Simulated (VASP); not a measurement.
# Ga2Cu (P4/mmm) in VASP: notebook

The runs below take Ga2Cu through single point, with PBEsol.

Everything below comes from runs of VASP 6.6.1. Logs are shortened: lines on timing, memory, paths and dates and some standing lists are left out, and cuts for length are marked.

## (1) The cell of the first run

Symmetry: P4/mmm, No. 123, tetragonal system. Conventional cell: a = 2.678 Å, b = 2.678 Å, c = 5.898 Å, α = 90.00°, β = 90.00°, γ = 90.00°. Within 3.4 Å of Ga (site symmetry 4mm) lie 6 Ga at 2.50 to 3.40 Å and 4 Cu at 2.54 Å. Within 3.4 Å of Cu (site symmetry 4/mmm) lie 8 Ga at 2.54 Å and 4 Cu at 2.68 Å.

## (2) Single point, PBEsol (biaxial strain in the a-b plane: -4.5 %)

INCAR

```
SYSTEM = Ga2Cu
ALGO = Fast
EDIFF = 1E-6
ENCUT = 520
GGA = PS
ISIF = 2
ISMEAR = 0
LASPH = .TRUE.
LCHARG = .FALSE.
LREAL = .FALSE.
LWAVE = .FALSE.
NBANDS = 26
NELM = 80
PREC = Accurate
SIGMA = 0.1
```

KPOINTS

```
k-points
0
G
  16 16 8
  0 0 0
```

POSCAR

```
Ga2Cu
1.0
    2.6778754252      0.0000000000      0.0000000000
    0.0000000000      2.6778754252      0.0000000000
    0.0000000000      0.0000000000      5.8976148969
Ga Cu
2 1
Direct
    0.5000000000      0.5000000000      0.2881200007
    0.5000000000      0.5000000000      0.7118799993
    0.0000000000      0.0000000000      0.0000000000
```

Potentials or basis: VASP PAW PBE potentials, release 64 (Ga_d, Cu).

The run is started by

```
cat potpaw_PBE.64/Ga_d/POTCAR potpaw_PBE.64/Cu/POTCAR > POTCAR
mpirun -np 1 vasp_std > vasp.out
```

OUTCAR:

```text
SYSTEM = Ga2Cu
   EDIFF = 1E-6
   ENCUT = 520
   GGA = PS
   ISIF = 2
   ISMEAR = 0
   LASPH = .TRUE.
   LREAL = .FALSE.
   NELM = 80
   PREC = Accurate

 ion  position               nearest neighbor table
   1  0.500  0.500  0.288-   2 2.50   3 2.54   3 2.54   3 2.54   3 2.54
   2  0.500  0.500  0.712-   1 2.50   3 2.54   3 2.54   3 2.54   3 2.54
   3  0.000  0.000  0.000-   1 2.54   2 2.54   1 2.54   2 2.54   1 2.54   2 2.54   1 2.54   2 2.54

  LATTYP: Found a simple tetragonal cell.
 ALAT       =     2.6778754252
 C/A-ratio  =     2.2023484892

  Lattice vectors:

 A1 = (   2.6778754252,   0.0000000000,   0.0000000000)
 A2 = (   0.0000000000,   2.6778754252,   0.0000000000)
 A3 = (   0.0000000000,   0.0000000000,   5.8976148969)

Analysis of symmetry for initial positions (statically):
=====================================================================
 Subroutine PRICEL returns:
 Original cell was already a primitive cell.

 Routine SETGRP: Setting up the symmetry group for a
 simple tetragonal supercell.

 Subroutine GETGRP returns: Found 16 space group operations
 (whereof 16 operations were pure point group operations)
 out of a pool of 16 trial point group operations.

The static configuration has the point symmetry D_4h.

Analysis of symmetry for dynamics (positions and initial velocities):
=====================================================================
 Subroutine PRICEL returns:
 Original cell was already a primitive cell.

 Routine SETGRP: Setting up the symmetry group for a
 simple tetragonal supercell.

 Subroutine GETGRP returns: Found 16 space group operations
 (whereof 16 operations were pure point group operations)
 out of a pool of 16 trial point group operations.

The dynamic configuration has the point symmetry D_4h.

 Subroutine INISYM returns: Found 16 space group operations
 (whereof 16 operations are pure point group operations),
 and found     1 'primitive' translations

----------------------------------------------------------------------------------------

                                     Primitive cell

  volume of cell :      42.2919

  direct lattice vectors                    reciprocal lattice vectors
     2.677875425  0.000000000  0.000000000     0.373430366  0.000000000  0.000000000
     0.000000000  2.677875425  0.000000000     0.000000000  0.373430366  0.000000000
     0.000000000  0.000000000  5.897614897     0.000000000  0.000000000  0.169560071

  length of vectors
     2.677875425  2.677875425  5.897614897     0.373430366  0.373430366  0.169560071

  position of ions in fractional coordinates (direct lattice)
     0.500000000  0.500000000  0.288120001
     0.500000000  0.500000000  0.711879999
     0.000000000  0.000000000  0.000000000

  ion indices of the primitive-cell ions
   primitive index   ion index
                 1           1
                 2           2
                 3           3

----------------------------------------------------------------------------------------

 KPOINTS: k-points

Automatic generation of k-mesh.
 Grid dimensions read from file:
 generate k-points for:   16   16    8

 Generating k-lattice:

  Cartesian coordinates                     Fractional coordinates (reciprocal lattice)
     0.023339398  0.000000000  0.000000000     0.062500000  0.000000000  0.000000000
     0.000000000  0.023339398  0.000000000     0.000000000  0.062500000  0.000000000
     0.000000000  0.000000000  0.021195009     0.000000000  0.000000000  0.125000000

  Length of vectors
     0.023339398  0.023339398  0.021195009

  Shift w.r.t. Gamma in fractional coordinates (k-lattice)
     0.000000000  0.000000000  0.000000000

 Subroutine IBZKPT returns following result:
 ===========================================

 Found    225 irreducible k-points:

 Following reciprocal coordinates:
            Coordinates               Weight
  0.000000  0.000000  0.000000      1.000000
  0.062500  0.000000  0.000000      4.000000
  0.125000  0.000000  0.000000      4.000000
  0.187500  0.000000  0.000000      4.000000
[... 50 lines left out ...]
     26      20.9014      0.00000

 k-point     3 :       0.1250    0.0000    0.0000
  band No.  band energies     occupation
      1      -7.7613      2.00000
      2      -7.7107      2.00000
      3      -7.7057      2.00000
      4      -7.4046      2.00000
      5      -7.3897      2.00000
      6      -7.3506      2.00000
[... 18 lines left out ...]
     25      19.6561      0.00000
     26      20.4385      0.00000

 k-point     4 :       0.1875    0.0000    0.0000
  band No.  band energies     occupation
      1      -7.7457      2.00000
      2      -7.6703      2.00000
      3      -7.6551      2.00000
      4      -7.4594      2.00000
      5      -7.3476      2.00000
      6      -7.3385      2.00000
[... 18 lines left out ...]
     25      20.0370      0.00000
     26      20.7668      0.00000

 k-point     5 :       0.2500    0.0000    0.0000
  band No.  band energies     occupation
      1      -7.7325      2.00000
      2      -7.6376      2.00000
      3      -7.5875      2.00000
      4      -7.5216      2.00000
      5      -7.3441      2.00000
      6      -7.3147      2.00000
[... 18 lines left out ...]
     25      20.5553      0.00000
     26      21.1998      0.00000

 k-point     6 :       0.3125    0.0000    0.0000
  band No.  band energies     occupation
      1      -7.7204      2.00000
      2      -7.6118      2.00000
      3      -7.5815      2.00000
      4      -7.5214      2.00000
      5      -7.3469      2.00000
      6      -7.3406      2.00000
[... 427 lines left out ...]
 k-point    21 :       0.3125    0.1250    0.0000
  band No.  band energies     occupation
      1      -7.6722      2.00000
      2      -7.5726      2.00000
      3      -7.5393      2.00000
      4      -7.4925      2.00000
      5      -7.3823      2.00000
      6      -7.3708      2.00000
[... 18 lines left out ...]
     25      17.8510      0.00000
     26      20.4518      0.00000

 k-point    22 :       0.3750    0.1250    0.0000
  band No.  band energies     occupation
      1      -7.6630      2.00000
      2      -7.6201      2.00000
      3      -7.5182      2.00000
      4      -7.4347      2.00000
      5      -7.4010      2.00000
      6      -7.3841      2.00000
[... 18 lines left out ...]
     25      18.5887      0.00000
     26      21.1310      0.00000

 k-point    23 :       0.4375    0.1250    0.0000
  band No.  band energies     occupation
      1      -7.6569      2.00000
      2      -7.6510      2.00000
      3      -7.5058      2.00000
      4      -7.4211      2.00000
      5      -7.4030      2.00000
      6      -7.3970      2.00000
[... 18 lines left out ...]
     25      19.4128      0.00000
     26      20.0567      0.00000

 k-point    24 :       0.5000    0.1250    0.0000
  band No.  band energies     occupation
      1      -7.6621      2.00000
      2      -7.6545      2.00000
      3      -7.5017      2.00000
      4      -7.4281      2.00000
      5      -7.4097      2.00000
      6      -7.3939      2.00000
[... 18 lines left out ...]
     25      19.3820      0.00000
     26      19.7924      0.00000

 [... further k-points ...]
[... 5 lines left out ...]
  --------------------------------------------------------------------------------------
  -------------------------------------------------------------------------------------
  Total        2.6466135      2.6466135      0.3014527      0.0000000      0.0000000     -0.0000000
  in kB      100.2637539    100.2637539     11.4201720      0.0000000      0.0000000     -0.0000000
  external PRESSURE =      70.6492266 kB  Pullay stress =       0.0000000 kB

 VOLUME and BASIS-vectors are now :
 -----------------------------------------------------------------------------
  energy-cutoff  :      520.00
  volume of cell :       42.29
      direct lattice vectors                 reciprocal lattice vectors
     2.677875425  0.000000000  0.000000000     0.373430366  0.000000000  0.000000000
     0.000000000  2.677875425  0.000000000     0.000000000  0.373430366  0.000000000
     0.000000000  0.000000000  5.897614897     0.000000000  0.000000000  0.169560071

 POSITION                                       TOTAL-FORCE (eV/Angst)
 -----------------------------------------------------------------------------------
      1.33894      1.33894      1.69922         0.000000     -0.000000      0.202352
      1.33894      1.33894      4.19839        -0.000000     -0.000000     -0.202352
      0.00000      0.00000      0.00000        -0.000000      0.000000      0.000000
 -----------------------------------------------------------------------------------
    total drift:                               -0.000000      0.000000      0.000000

  FREE ENERGIE OF THE ION-ELECTRON SYSTEM (eV)
  ---------------------------------------------------
  free  energy   TOTEN  =       -11.2150975199 eV

  energy  without entropy=      -11.2106941466  energy(sigma->0) =      -11.21289583
```

Wall time 4.6 min (1 thread of Intel Xeon Platinum 8488C (Sapphire Rapids), shared host); peak memory 0.32 GiB.

Results:

* Free energy: -11.2151 eV
* Pressure: 7.1 GPa
* Largest force: 0.202 eV/Å
* Band gap on the k mesh: zero (an odd number of electrons rules out a gap without spin polarisation)

Forces in eV/Å, atoms in the order of the input:
```
Ga   0.000  0.000  0.202
Ga   0.000  0.000 -0.202
Cu   0.000  0.000  0.000
```

Stress tensor (GPa, compression positive):
```
10.03  0.00  0.00
 0.00 10.03  0.00
 0.00  0.00  1.14
```

Levels at points of the mesh, in eV from the Fermi level:
| k point | band 16 | band 17 | band 18 | band 19 | band 20 | band 21 |
| --- | --- | --- | --- | --- | --- | --- |
| (0.00, 0.00, 0.00) | -3.65 | -3.65 | -3.22 | 4.87 | 7.82 | 7.82 |
| (0.50, 0.00, 0.00) | -3.52 | -2.99 | -2.63 | -2.55 | -0.90 | 1.80 |
| (0.50, 0.50, 0.00) | -2.17 | -2.17 | -1.08 | 2.08 | 2.37 | 2.37 |
| (0.00, 0.00, 0.50) | -3.65 | -3.22 | -2.48 | 0.02 | 8.89 | 8.89 |
| (0.50, 0.00, 0.50) | -3.81 | -3.74 | -3.52 | -2.10 | 3.35 | 3.46 |
| (0.50, 0.50, 0.50) | -1.37 | -1.15 | -1.15 | 0.20 | 0.20 | 1.69 |

Caveat: the cell differs from its parent crystal (biaxial strain in the a-b plane: -4.5 %); the stress differs along the axes, from 1 to 10 GPa; the PAW data sets were made with another functional, which shifts forces and pressure a little.

## (3) Single point, PBEsol (biaxial strain in the a-b plane: -4.5 %, then relaxed in part)

INCAR

```
SYSTEM = Ga2Cu
ALGO = Fast
EDIFF = 1E-6
ENCUT = 520
GGA = PS
ISIF = 2
ISMEAR = 0
LASPH = .True.
LCHARG = .True.
LELF = .True.
LREAL = .False.
LVHAR = .True.
LWAVE = .False.
NBANDS = 26
NELM = 100
PREC = Accurate
SIGMA = 0.1
```

KPOINTS

```
k-points
0
Gamma
  16 16 8
  0 0 0
```

POSCAR

```
Ga2Cu
1.0
    2.6778754252      0.0000000000      0.0000000000
    0.0000000000      2.6778754252      0.0000000000
    0.0000000000      0.0000000000      5.9204183225
Ga Cu
2 1
Direct
    0.5000000000      0.5000000000      0.2903318177
    0.5000000000      0.5000000000      0.7096681823
    0.0000000000      0.0000000000      0.0000000000
```

Potentials or basis: VASP PAW PBE potentials, release 64 (Ga_d, Cu).

The run is started by

```
cat potpaw_PBE.64/Ga_d/POTCAR potpaw_PBE.64/Cu/POTCAR > POTCAR
mpirun -np 1 vasp_std > vasp.out
```

It took 4.2 min on 1 thread of Intel Xeon Platinum 8488C (Sapphire Rapids), shared host; peak memory 0.32 GiB.

It converged, with:

| Property | Result |
| --- | --- |
| Free energy | -11.2188 eV |
| Pressure | 6.3 GPa |
| Largest force | 0.019 eV/Å |
| Band gap on the k mesh | zero (an odd number of electrons rules out a gap without spin polarisation) |

Forces on the atoms (eV/Å):
```
Ga   0.000  0.000  0.019
Ga   0.000  0.000 -0.019
Cu   0.000  0.000  0.000
```

Stress tensor (GPa, compression positive):
```
9.18 0.00 0.00
0.00 9.18 0.00
0.00 0.00 0.55
```

Levels at points of the mesh, in eV from the Fermi level:
| k point | band 16 | band 17 | band 18 | band 19 | band 20 | band 21 |
| --- | --- | --- | --- | --- | --- | --- |
| (0.00, 0.00, 0.00) | -3.59 | -3.59 | -3.16 | 4.82 | 7.86 | 7.86 |
| (0.50, 0.00, 0.00) | -3.47 | -2.97 | -2.63 | -2.53 | -0.91 | 1.76 |
| (0.50, 0.50, 0.00) | -2.13 | -2.13 | -1.13 | 2.07 | 2.36 | 2.36 |
| (0.00, 0.00, 0.50) | -3.60 | -3.16 | -2.55 | -0.02 | 8.97 | 8.97 |
| (0.50, 0.00, 0.50) | -3.83 | -3.68 | -3.47 | -2.06 | 3.27 | 3.45 |
| (0.50, 0.50, 0.50) | -1.41 | -1.07 | -1.07 | 0.15 | 0.15 | 1.72 |

Caveat: the cell differs from its parent crystal (biaxial strain in the a-b plane: -4.5 %, then relaxed in part); the stress differs along the axes, from 1 to 9 GPa; the PAW data sets were made with another functional, which shifts forces and pressure a little.

## (4) Single point, PBEsol (biaxial strain in the a-b plane: -3.0 %)

INCAR

```
SYSTEM = Ga2Cu
  PREC = Accurate
  ENCUT = 520
  EDIFF = 1E-7
  ISMEAR = 0
  SIGMA = 0.1
  LREAL = .False.
  LASPH = .True.
  NELM = 100
  ALGO = Fast
  ISIF = 2
  LWAVE = .False.
  LCHARG = .True.
  GGA = PS
  LELF = .True.
  LVHAR = .True.
  NBANDS = 26
```

KPOINTS

```
regular mesh
0
Gamma
  16 16 8
  0 0 0
```

POSCAR

```
Ga2Cu
1.0
    2.7199362958      0.0000000000      0.0000000000
    0.0000000000      2.7199362958      0.0000000000
    0.0000000000      0.0000000000      5.8459318063
Ga Cu
2 1
Direct
    0.5000000000      0.5000000000      0.2857146412
    0.5000000000      0.5000000000      0.7142853588
    0.0000000000      0.0000000000      0.0000000000
```

The run is started by

```
cat potpaw_PBE.64/Ga_d/POTCAR potpaw_PBE.64/Cu/POTCAR > POTCAR
mpirun -np 1 vasp_std > vasp.out
```

It took 4.1 min on 1 thread of Intel Xeon Platinum 8488C (Sapphire Rapids), shared host; peak memory 0.33 GiB.

It converged, with:

| Property | Result |
| --- | --- |
| Free energy | -11.2748 eV |
| Pressure | 4.5 GPa |
| Largest force | 0.215 eV/Å |
| Band gap on the k mesh | zero (an odd number of electrons rules out a gap without spin polarisation) |

Forces on the atoms (eV/Å):
```
Ga   0.000  0.000  0.215
Ga   0.000  0.000 -0.215
Cu   0.000  0.000  0.000
```

Stress tensor (GPa, compression positive):
```
6.31 0.00 0.00
0.00 6.31 0.00
0.00 0.00 0.77
```

Levels at points of the mesh, in eV from the Fermi level:
```
           k point  band 15  band 16  band 17  band 18  band 19  band 20  band 21  band 22
(0.00, 0.00, 0.00)    -3.69    -3.62    -3.62    -3.21     5.34     7.40     7.40     8.77
(0.50, 0.00, 0.00)    -3.71    -3.49    -2.78    -2.54    -2.53    -0.85     1.90    10.17
(0.50, 0.50, 0.00)    -2.81    -2.20    -2.20    -1.26     1.89     2.45     2.45     2.69
(0.00, 0.00, 0.50)    -3.62    -3.62    -3.21    -2.09     0.34     8.44     8.44     9.08
(0.50, 0.00, 0.50)    -4.22    -3.70    -3.70    -3.49    -2.13     3.47     3.61     5.67
(0.50, 0.50, 0.50)    -2.81    -1.59    -1.21    -1.21     0.26     0.26     1.44     3.31
```

Caveat: the cell differs from its parent crystal (biaxial strain in the a-b plane: -3.0 %); the stress differs along the axes, from 1 to 6 GPa; the PAW data sets were made with another functional, which shifts forces and pressure a little.

## (5) Single point, PBEsol (biaxial strain in the a-b plane: -3.0 %, then relaxed in part)

INCAR

```
SYSTEM = Ga2Cu
ALGO = Fast
EDIFF = 1E-6
ENCUT = 520
GGA = PS
ISIF = 2
ISMEAR = 0
LASPH = .True.
LCHARG = .True.
LELF = .True.
LREAL = .False.
LVHAR = .True.
LWAVE = .False.
NBANDS = 26
NELM = 60
PREC = Accurate
SIGMA = 0.1
```

KPOINTS

```
k-points
0
Gamma
  16 16 8
  0 0 0
```

POSCAR

```
Ga2Cu
1.0
    2.7199362958      0.0000000000      0.0000000000
    0.0000000000      2.7199362958      0.0000000000
    0.0000000000      0.0000000000      5.8634133208
Ga Cu
2 1
Direct
    0.5000000000      0.5000000000      0.2881200007
    0.5000000000      0.5000000000      0.7118799993
    0.0000000000      0.0000000000      0.0000000000
```

The run is started by

```
cat potpaw_PBE.64/Ga_d/POTCAR potpaw_PBE.64/Cu/POTCAR > POTCAR
mpirun -np 1 vasp_std > vasp.out
```

Wall time 3.8 min (1 thread of Intel Xeon Platinum 8488C (Sapphire Rapids), shared host); peak memory 0.33 GiB.

Results (log left out):

| Item | Value |
| --- | --- |
| Free energy | -11.2787 eV |
| Pressure | 3.8 GPa |
| Largest force | 0.020 eV/Å |
| Band gap on the k mesh | zero (an odd number of electrons rules out a gap without spin polarisation) |

Forces on the atoms (eV/Å):
```
Ga   0.000  0.000  0.020
Ga   0.000  0.000 -0.020
Cu   0.000  0.000  0.000
```

Stress tensor (GPa, compression positive):
```
5.49 0.00 0.00
0.00 5.49 0.00
0.00 0.00 0.35
```

Levels at points of the mesh, in eV from the Fermi level:
| k point | band 15 | band 16 | band 17 | band 18 | band 19 | band 20 | band 21 | band 22 |
| --- | --- | --- | --- | --- | --- | --- | --- | --- |
| (0.00, 0.00, 0.00) | -3.68 | -3.57 | -3.57 | -3.17 | 5.31 | 7.43 | 7.43 | 8.60 |
| (0.50, 0.00, 0.00) | -3.66 | -3.45 | -2.76 | -2.56 | -2.51 | -0.86 | 1.84 | 10.17 |
| (0.50, 0.50, 0.00) | -2.77 | -2.17 | -2.17 | -1.33 | 1.87 | 2.43 | 2.43 | 2.71 |
| (0.00, 0.00, 0.50) | -3.58 | -3.58 | -3.17 | -2.17 | 0.31 | 8.52 | 8.52 | 9.03 |
| (0.50, 0.00, 0.50) | -4.18 | -3.72 | -3.66 | -3.45 | -2.09 | 3.39 | 3.62 | 5.62 |
| (0.50, 0.50, 0.50) | -2.77 | -1.66 | -1.14 | -1.14 | 0.20 | 0.20 | 1.46 | 3.35 |

Caveat: the cell differs from its parent crystal (biaxial strain in the a-b plane: -3.0 %, then relaxed in part); the stress differs along the axes, from 0 to 5 GPa; the PAW data sets were made with another functional, which shifts forces and pressure a little.

## (6) The runs side by side

| cell | further INCAR settings | gap on the mesh (eV) | pressure (GPa) | largest force (eV/Å) |
| --- | --- | --- | --- | --- |
| a = 2.678, b = 2.678, c = 5.898 Å, 3 atoms, atomic positions A | ALGO = Fast; EDIFF = 1e-06; NBANDS = 26 | none | 7.1 | 0.20 |
| a = 2.678, b = 2.678, c = 5.920 Å, 3 atoms, atomic positions B | ALGO = Fast; EDIFF = 1e-06; NBANDS = 26 | none | 6.3 | 0.02 |
| a = 2.720, b = 2.720, c = 5.846 Å, 3 atoms, atomic positions C | ALGO = Fast; EDIFF = 1e-07; NBANDS = 26 | none | 4.5 | 0.22 |
| a = 2.720, b = 2.720, c = 5.863 Å, 3 atoms, atomic positions A | ALGO = Fast; EDIFF = 1e-06; NBANDS = 26 | none | 3.8 | 0.02 |

Alike in all rows: task single point; level PBEsol; potentials or basis VASP PAW PBE potentials, release 64 (Ga_d, Cu); no spin polarisation; k mesh 16 × 16 × 8; cutoff (eV) 520; smearing gaussian 0.1 eV.

Caveats: the PAW data sets were made with another functional, which shifts forces and pressure a little; the stress differs along the axes, from 1 to 10 GPa (at least some runs); the stress differs along the axes, from 1 to 9 GPa (at least some runs); the stress differs along the axes, from 1 to 6 GPa (at least some runs); the stress differs along the axes, from 0 to 5 GPa (at least some runs).

Total energies depend on the potentials used, so only differences within one code and one set of settings carry meaning.
